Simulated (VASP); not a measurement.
# SiC: relaxation of the cell

SiC, P6_3mc (no. 186), 4 atoms in the cell. PBE; PAW potentials Si, C (PBE set).

## Input

INCAR.step1:
```
SYSTEM = SiC
PREC = Accurate ; ENCUT = 720
EDIFF = 1E-8 ; ISMEAR = 0
SIGMA = 0.02 ; LREAL = .False.
LASPH = .True. ; ALGO = Normal
NELM = 120 ; LWAVE = .False.
LCHARG = .False. ; GGA = PE
IBRION = 2 ; ISIF = 3
NSW = 60 ; EDIFFG = -0.005
KPAR = 4
```

INCAR.step2, as INCAR.step1 but for:
```
- IBRION = 2
- EDIFFG = -0.005
+ IBRION = 1
+ EDIFFG = -0.001
```

KPOINTS:
```
k-points
0
Gamma
  12 12 6
```

POSCAR.step1:
```
SiC
1.0
    3.0760000000      0.0000000000      0.0000000000
   -1.5380000000      2.6638941420      0.0000000000
    0.0000000000      0.0000000000      5.0480000000
Si C
2 2
Direct
    0.6666666667      0.3333333333      0.5000000000
    0.3333333333      0.6666666667      0.0000000000
    0.6666666667      0.3333333333      0.8850000000
    0.3333333333      0.6666666667      0.3850000000
```

Commands (each step's output is kept before the next begins):
```
cat potpaw_PBE.64/Si/POTCAR potpaw_PBE.64/C/POTCAR > POTCAR
cp INCAR.step1 INCAR
cp POSCAR.step1 POSCAR
mpirun -np 4 vasp_std > vasp.out
cp CONTCAR POSCAR
cp INCAR.step2 INCAR
mpirun -np 4 vasp_std > vasp.out
```

## Result

- Volume (A^3): 41.967
- Pressure left (GPa): 0.00
- Ionic steps: 8
- SCF steps in all: 77

Ionic steps (each pass sets up its plane waves anew for its first cell):

| Pass | Step | Energy (eV) | Largest force (eV/A) | Volume (A^3/atom) | Pressure (GPa) | SCF steps |
|---|---|---|---|---|---|---|
| 1 | 1 | -30.07710 | 0.7527 | 10.3410 | 3.46 | 15 |
| 1 | 2 | -30.08009 | 0.6283 | 10.6779 | -3.41 | 11 |
| 1 | 3 | -30.11606 | 0.0843 | 10.5135 | -0.46 | 9 |
| 1 | 4 | -30.11909 | 0.0266 | 10.4881 | 0.07 | 9 |
| 1 | 5 | -30.11915 | 0.0128 | 10.4912 | 0.01 | 7 |
| 1 | 6 | -30.11915 | 0.0117 | 10.4922 | -0.01 | 5 |
| 1 | 7 | -30.11916 | 0.0002 | 10.4917 | 0.00 | 5 |
| 2 | 8 | -30.11977 | 0.0001 | 10.4917 | 0.00 | 16 |

The volume after each pass is 10.4917, 10.4917 A^3/atom.

VASP 6.6.1 took 79 s on 4 cores (Intel Xeon Platinum 8488C (Sapphire Rapids)), a shared host.
